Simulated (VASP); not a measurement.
# YMn4Al8 (I4/mmm) in VASP: single point with PBE

Aim: the single point of YMn4Al8 with PBE.

All numbers are computed with VASP 6.6.1; they aren't measurements. Logs are shortened: lines on timing, memory, paths and dates and some standing lists are left out, and cuts for length are marked.

### Step 1. The crystal as given

Symmetry: I4/mmm, No. 139, tetragonal system. Conventional cell: a = 8.791 Å, b = 8.791 Å, c = 5.166 Å, α = 90.00°, β = 90.00°, γ = 90.00°. Y (site symmetry 4/mmm) has 12 Al at 2.96 to 3.26 Å and 8 Mn at 3.37 Å as nearest neighbours. Mn (site symmetry 2/m) has 8 Al at 2.56 to 2.66 Å and 2 Mn at 2.58 Å as nearest neighbours. Around Al (site symmetry m2m) lie 4 Mn at 2.66 Å and 5 Al at 2.76 to 2.87 Å and 1 Y at 2.96 Å. Al (site symmetry m2m) is surrounded by 4 Mn at 2.56 Å and 6 Al at 2.76 to 2.81 Å.

The cell is a database's computed one.

### Step 2. Single point, PBE, collinear spin, typed start

INCAR

```
PREC     = Accurate       # precision mode
ENCUT    = 520            # plane-wave cutoff, eV
EDIFF    = 1E-6           # SCF threshold, eV
ISMEAR   = 0              # smearing method
SIGMA    = 0.05           # smearing width, eV
LREAL    = False          # projectors in reciprocal space
LASPH    = True           # aspherical terms in the spheres
NELM     = 150            # most SCF steps
ALGO     = Normal         # electronic algorithm
ISIF     = 2              # what is computed and relaxed
LWAVE    = False          # write WAVECAR
LCHARG   = False          # write CHGCAR
ISPIN    = 2              # spin polarisation
MAGMOM   = 0 3.5 3.5 3.5 3.5 0 0 0 0 0 0 0 0 # initial moments
LORBIT   = 11             # projections on sites
LMAXMIX  = 4              # l up to which the mixer works
GGA      = PE             # functional
NBANDS   = 60             # bands
```

KPOINTS

```
Automatic mesh
0
Gamma
  4 4 4
```

POSCAR

```
YMn4Al8
1.0
   -4.3955577326      4.3955577326      2.5829409381
    4.3955577326     -4.3955577326      2.5829409381
    4.3955577326      4.3955577326     -2.5829409381
Y Mn Al
1 4 8
Direct
    0.0000000000      0.0000000000      0.0000000000
    0.5000000000      0.5000000000      0.5000000000
    0.5000000000      0.0000000000      0.0000000000
    0.0000000000      0.5000000000      0.0000000000
    0.0000000000      0.0000000000      0.5000000000
    0.0000000000      0.3367442980      0.3367442980
    0.3367442980      0.0000000000      0.3367442980
    0.6632557020      0.0000000000      0.6632557020
    0.0000000000      0.6632557020      0.6632557020
    0.5000000000      0.2745637829      0.7745637829
    0.2745637829      0.5000000000      0.7745637829
    0.7254362171      0.5000000000      0.2254362171
    0.5000000000      0.7254362171      0.2254362171
```

Potentials or basis: VASP PAW PBE potentials, release 64 (Y_sv, Mn_pv, Al).

Started as:

```sh
$ cat potpaw_PBE.64/Y_sv/POTCAR potpaw_PBE.64/Mn_pv/POTCAR potpaw_PBE.64/Al/POTCAR > POTCAR
$ mpirun -np 1 vasp_std > vasp.out
```

OUTCAR:

```text
PREC = Accurate
   ENCUT = 520
   EDIFF = 1E-6
   ISMEAR = 0
   LREAL = False
   LASPH = True
   NELM = 150
   ISIF = 2
   ISPIN = 2
   LORBIT = 11
   GGA = PE

 ion  position               nearest neighbor table
   1  0.000  0.000  0.000-   6 2.96   7 2.96   8 2.96   9 2.96  12 3.26  13 3.26  10 3.26  11 3.26
                            12 3.26  13 3.26  10 3.26  11 3.26   5 3.37   4 3.37   4 3.37   3 3.37
   2  0.500  0.500  0.500-  10 2.56  11 2.56  12 2.56  13 2.56   5 2.58   5 2.58   9 2.66   7 2.66
                             6 2.66   8 2.66   1 3.37   1 3.37
   3  0.500  0.000  0.000-  10 2.56  12 2.56  13 2.56  11 2.56   4 2.58   4 2.58   8 2.66   6 2.66
                             9 2.66   7 2.66   1 3.37   1 3.37
   4  0.000  0.500  0.000-  11 2.56  12 2.56  13 2.56  10 2.56   3 2.58   3 2.58   9 2.66   8 2.66
                             6 2.66   7 2.66   1 3.37   1 3.37
   5  0.000  0.000  0.500-  10 2.56  11 2.56  12 2.56  13 2.56   2 2.58   2 2.58   7 2.66   8 2.66
                             9 2.66   6 2.66   1 3.37   1 3.37
   6  0.000  0.337  0.337-   2 2.66   4 2.66   5 2.66   3 2.66  13 2.76  13 2.76  12 2.81  11 2.81
                             9 2.87   1 2.96   7 3.28   7 3.28   8 3.28   8 3.28
   7  0.337  0.000  0.337-   2 2.66   3 2.66   5 2.66   4 2.66  12 2.76  12 2.76  10 2.81  13 2.81
                             8 2.87   1 2.96   6 3.28   6 3.28   9 3.28   9 3.28
   8  0.663  0.000  0.663-   3 2.66   4 2.66   5 2.66   2 2.66  11 2.76  11 2.76  10 2.81  13 2.81
                             7 2.87   1 2.96   9 3.28   9 3.28   6 3.28   6 3.28
   9  0.000  0.663  0.663-   3 2.66   4 2.66   5 2.66   2 2.66  10 2.76  10 2.76  11 2.81  12 2.81
                             6 2.87   1 2.96   8 3.28   8 3.28   7 3.28   7 3.28
  10  0.500  0.275  0.775-   2 2.56   3 2.56   4 2.56   5 2.56   9 2.76   9 2.76  11 2.80  12 2.80
                             8 2.81   7 2.81   1 3.26   1 3.26
  11  0.275  0.500  0.775-   2 2.56   3 2.56   4 2.56   5 2.56   8 2.76   8 2.76  10 2.80  13 2.80
                             6 2.81   9 2.81   1 3.26   1 3.26
  12  0.725  0.500  0.225-   2 2.56   4 2.56   5 2.56   3 2.56   7 2.76   7 2.76  10 2.80  13 2.80
                             6 2.81   9 2.81   1 3.26   1 3.26
  13  0.500  0.725  0.225-   2 2.56   3 2.56   5 2.56   4 2.56   6 2.76   6 2.76  11 2.80  12 2.80
                             7 2.81   8 2.81   1 3.26   1 3.26

  LATTYP: Found a body centered tetragonal cell.
 ALAT       =     8.7911154652
 C/A-ratio  =     0.5876253016

  Lattice vectors:

 A1 = (  -4.3955577326,   4.3955577326,   2.5829409381)
 A2 = (   4.3955577326,  -4.3955577326,   2.5829409381)
 A3 = (   4.3955577326,   4.3955577326,  -2.5829409381)

Analysis of symmetry for initial positions (statically):
=====================================================================
 Subroutine PRICEL returns:
 Original cell was already a primitive cell.

 Routine SETGRP: Setting up the symmetry group for a
 body centered tetragonal supercell.

 Subroutine GETGRP returns: Found 16 space group operations
 (whereof 16 operations were pure point group operations)
 out of a pool of 16 trial point group operations.

The static configuration has the point symmetry D_4h.

Analysis of symmetry for dynamics (positions and initial velocities):
=====================================================================
 Subroutine PRICEL returns:
 Original cell was already a primitive cell.

 Routine SETGRP: Setting up the symmetry group for a
 body centered tetragonal supercell.

 Subroutine GETGRP returns: Found 16 space group operations
 (whereof 16 operations were pure point group operations)
 out of a pool of 16 trial point group operations.

The dynamic configuration has the point symmetry D_4h.

Analysis of structural, dynamic, and magnetic symmetry:
=====================================================================
 Subroutine PRICEL returns:
 Original cell was already a primitive cell.

 Routine SETGRP: Setting up the symmetry group for a
 body centered tetragonal supercell.

 Subroutine GETGRP returns: Found 16 space group operations
 (whereof 16 operations were pure point group operations)
 out of a pool of 16 trial point group operations.

The overall configuration has the point symmetry D_4h.

 Subroutine INISYM returns: Found 16 space group operations
 (whereof 16 operations are pure point group operations),
 and found     1 'primitive' translations

----------------------------------------------------------------------------------------

                                     Primitive cell

[... 117 lines left out ...]
   IALGO  =     38    algorithm
   IMIX   =      4    mixing-type and parameters
     AMIX     =   0.40;   BMIX     =  1.00
     AMIX_MAG =   1.60;   BMIX_MAG =  1.00
  volume/ion in A,a.u.               =      15.36       103.62
  Fermi-wavevector in a.u.,A,eV,Ry     =   1.241215  2.345557 20.961343  1.540615
  Thomas-Fermi vector in A             =   2.375623
   LORBIT       =     11    0 simple, 1 ext, 2 COOP (PROOUT), +10 PAW based schemes
   GGA     = PE    functional components
   LHFCALC =     F    Hartree Fock is set to
   AEXX    =    0.0000 exact exchange contribution
   IVDW    =     0    specifies the selected vdW correction
   LEPSILON=     F    determine dielectric tensor
   LRPA    =     F    only Hartree local field effects (RPA)
 spin polarized calculation
 Gauss-broadening in eV      SIGMA  =   0.05
  energy-cutoff  :      520.00
  volume of cell :      199.62
 maximum number of plane-waves:      5405
   NGX = 25   NGY = 25   NGZ = 25

 number of electron      87.0000013 magnetization      10.4058846

 number of electron      87.0000017 magnetization       2.0044060

 Free energy of the ion-electron system (eV)
  ---------------------------------------------------
  ext. energy  EPLUGINS =         0.00000000
  ---------------------------------------------------
  free energy    TOTEN  =       -76.47858700 eV

  energy without entropy =      -76.45942742  energy(sigma->0) =      -76.46900721

 E-fermi :   7.7194     XC(G=0): -11.0714

 val. band max:        7.7152419989   @ k =  -0.2500   0.2500   0.0000
 cond. band min:       7.7210949608   @ k =   0.2500   0.2500  -0.0000
 fundamental gap:      0.0058529619
 Fermi energy:         7.7193711668

 spin component 1

 k-point     1 :       0.0000    0.0000    0.0000
  band No.  band energies     occupation
      1     -40.4186      1.00000
      2     -40.4186      1.00000
      3     -40.1728      1.00000
      4     -40.1727      1.00000
      5     -40.1347      1.00000
      6     -40.1347      1.00000
[... 743 lines left out ...]
     54       9.7338      0.00000
     55       9.8662      0.00000
 Fermi energy:         7.7193711668

 spin component 2

 k-point     1 :       0.0000    0.0000    0.0000
  band No.  band energies     occupation
      1     -39.8892      1.00000
      2     -39.8892      1.00000
      3     -39.6202      1.00000
      4     -39.6202      1.00000
      5     -39.5540      1.00000
      6     -39.5540      1.00000
[... 743 lines left out ...]
     54      10.0588      0.00000
     55      10.0588      0.00000
 [bands above 55 left out]

------------------------ aborting loop because EDIFF is reached ----------------------------------------

  FORCE on cell =-STRESS in cart. coord.  units (eV):
  Direction    XX          YY          ZZ          XY          YZ          ZX
  --------------------------------------------------------------------------------------
  -------------------------------------------------------------------------------------
  Total       -3.3349505     -3.3349505    -11.0976859      0.0000000      0.0000000      0.0000000
  in kB      -26.7668660    -26.7668660    -89.0718692      0.0000000      0.0000000      0.0000000
  external PRESSURE =     -47.5352004 kB  Pullay stress =       0.0000000 kB

 VOLUME and BASIS-vectors are now :
 -----------------------------------------------------------------------------
  energy-cutoff  :      520.00
  volume of cell :      199.62
      direct lattice vectors                 reciprocal lattice vectors
    -4.395557733  4.395557733  2.582940938     0.000000000  0.113751208  0.193577791
     4.395557733 -4.395557733  2.582940938     0.113751208  0.000000000  0.193577791
     4.395557733  4.395557733 -2.582940938     0.113751208  0.113751208  0.000000000

 POSITION                                       TOTAL-FORCE (eV/Angst)
 -----------------------------------------------------------------------------------
      0.00000      0.00000      0.00000         0.000000     -0.000000      0.000000
      2.19778      2.19778      1.29147         0.000000     -0.000000     -0.000000
     -2.19778      2.19778      1.29147         0.000000     -0.000000      0.000000
      2.19778     -2.19778      1.29147         0.000000     -0.000000      0.000000
      2.19778      2.19778     -1.29147         0.000000     -0.000000      0.000000
      2.96036      0.00000      0.00000         0.056241     -0.000000      0.000000
      0.00000      2.96036      0.00000         0.000000      0.056241      0.000000
      0.00000      5.83076      0.00000         0.000000     -0.056241      0.000000
      5.83076      0.00000      0.00000        -0.056241     -0.000000      0.000000
      2.41372      4.39556      0.00000         0.109388      0.000000      0.000000
      4.39556      2.41372      0.00000         0.000000      0.109388      0.000000
      0.00000      1.98184      2.58294        -0.000000     -0.109388     -0.000000
      1.98184      0.00000      2.58294        -0.109388     -0.000000     -0.000000
 -----------------------------------------------------------------------------------
    total drift:                               -0.000000     -0.000000      0.000000

  FREE ENERGIE OF THE ION-ELECTRON SYSTEM (eV)
  ---------------------------------------------------
  free  energy   TOTEN  =       -76.4785869956 eV

  energy  without entropy=      -76.4594274178  energy(sigma->0) =      -76.46900721

 total charge

# of ion       s       p       d       f       tot
--------------------------------------------------
    1        2.181   6.380   1.055   0.031   9.648
    2        0.332   6.299   5.173   0.000  11.803
    3        0.332   6.299   5.173   0.000  11.803
    4        0.332   6.299   5.173   0.000  11.803
    5        0.332   6.299   5.173   0.000  11.803
    6        0.411   0.377   0.000   0.000   0.789
    7        0.411   0.377   0.000   0.000   0.789
    8        0.411   0.377   0.000   0.000   0.789
    9        0.411   0.377   0.000   0.000   0.789
   10        0.407   0.406   0.000   0.000   0.814
   11        0.407   0.406   0.000   0.000   0.814
   12        0.407   0.406   0.000   0.000   0.814
   13        0.407   0.406   0.000   0.000   0.814
--------------------------------------------------
tot          6.784  34.710  21.745   0.031  63.271

 magnetization (x)

# of ion       s       p       d       f       tot
--------------------------------------------------
    1       -0.004  -0.008  -0.011  -0.001  -0.023
    2        0.005   0.003   0.522   0.000   0.530
    3        0.005   0.003   0.522   0.000   0.530
    4        0.005   0.003   0.522   0.000   0.530
    5        0.005   0.003   0.522   0.000   0.530
    6       -0.003  -0.005   0.000   0.000  -0.008
    7       -0.003  -0.005   0.000   0.000  -0.008
    8       -0.003  -0.005   0.000   0.000  -0.008
    9       -0.003  -0.005   0.000   0.000  -0.008
   10       -0.004  -0.007   0.000   0.000  -0.010
   11       -0.004  -0.007   0.000   0.000  -0.010
   12       -0.004  -0.007   0.000   0.000  -0.010
   13       -0.004  -0.007   0.000   0.000  -0.010
--------------------------------------------------
tot         -0.013  -0.042   2.079  -0.001   2.023
```

Wall time 10 min (1 thread of Intel Xeon 6975P-C (Granite Rapids), shared host); peak memory 0.6 GiB.

What came out:

- Free energy: -76.4786 eV
- Pressure: -4.8 GPa
- Largest force: 0.109 eV/Å
- Band gap on the k mesh: none (metal or under the smearing width)
- Net moment: 2.00 μB per cell
- Site moments: Y -0.02; Mn +0.53; Al -0.01 μB
- Valence electrons inside the program's atomic spheres: Y 9.65; Mn 11.80; Al 0.79, 0.81

Forces in eV/Å, atoms in the order of the input:
```
Y    0.000  0.000  0.000
Mn   0.000  0.000  0.000
Mn   0.000  0.000  0.000
Mn   0.000  0.000  0.000
Mn   0.000  0.000  0.000
Al   0.056  0.000  0.000
Al   0.000  0.056  0.000
Al   0.000 -0.056  0.000
Al  -0.056  0.000  0.000
Al   0.109  0.000  0.000
Al   0.000  0.109  0.000
Al   0.000 -0.109  0.000
Al  -0.109  0.000  0.000
```

Stress tensor (GPa, compression positive):
```
-2.68  0.00  0.00
 0.00 -2.68  0.00
 0.00  0.00 -8.91
```
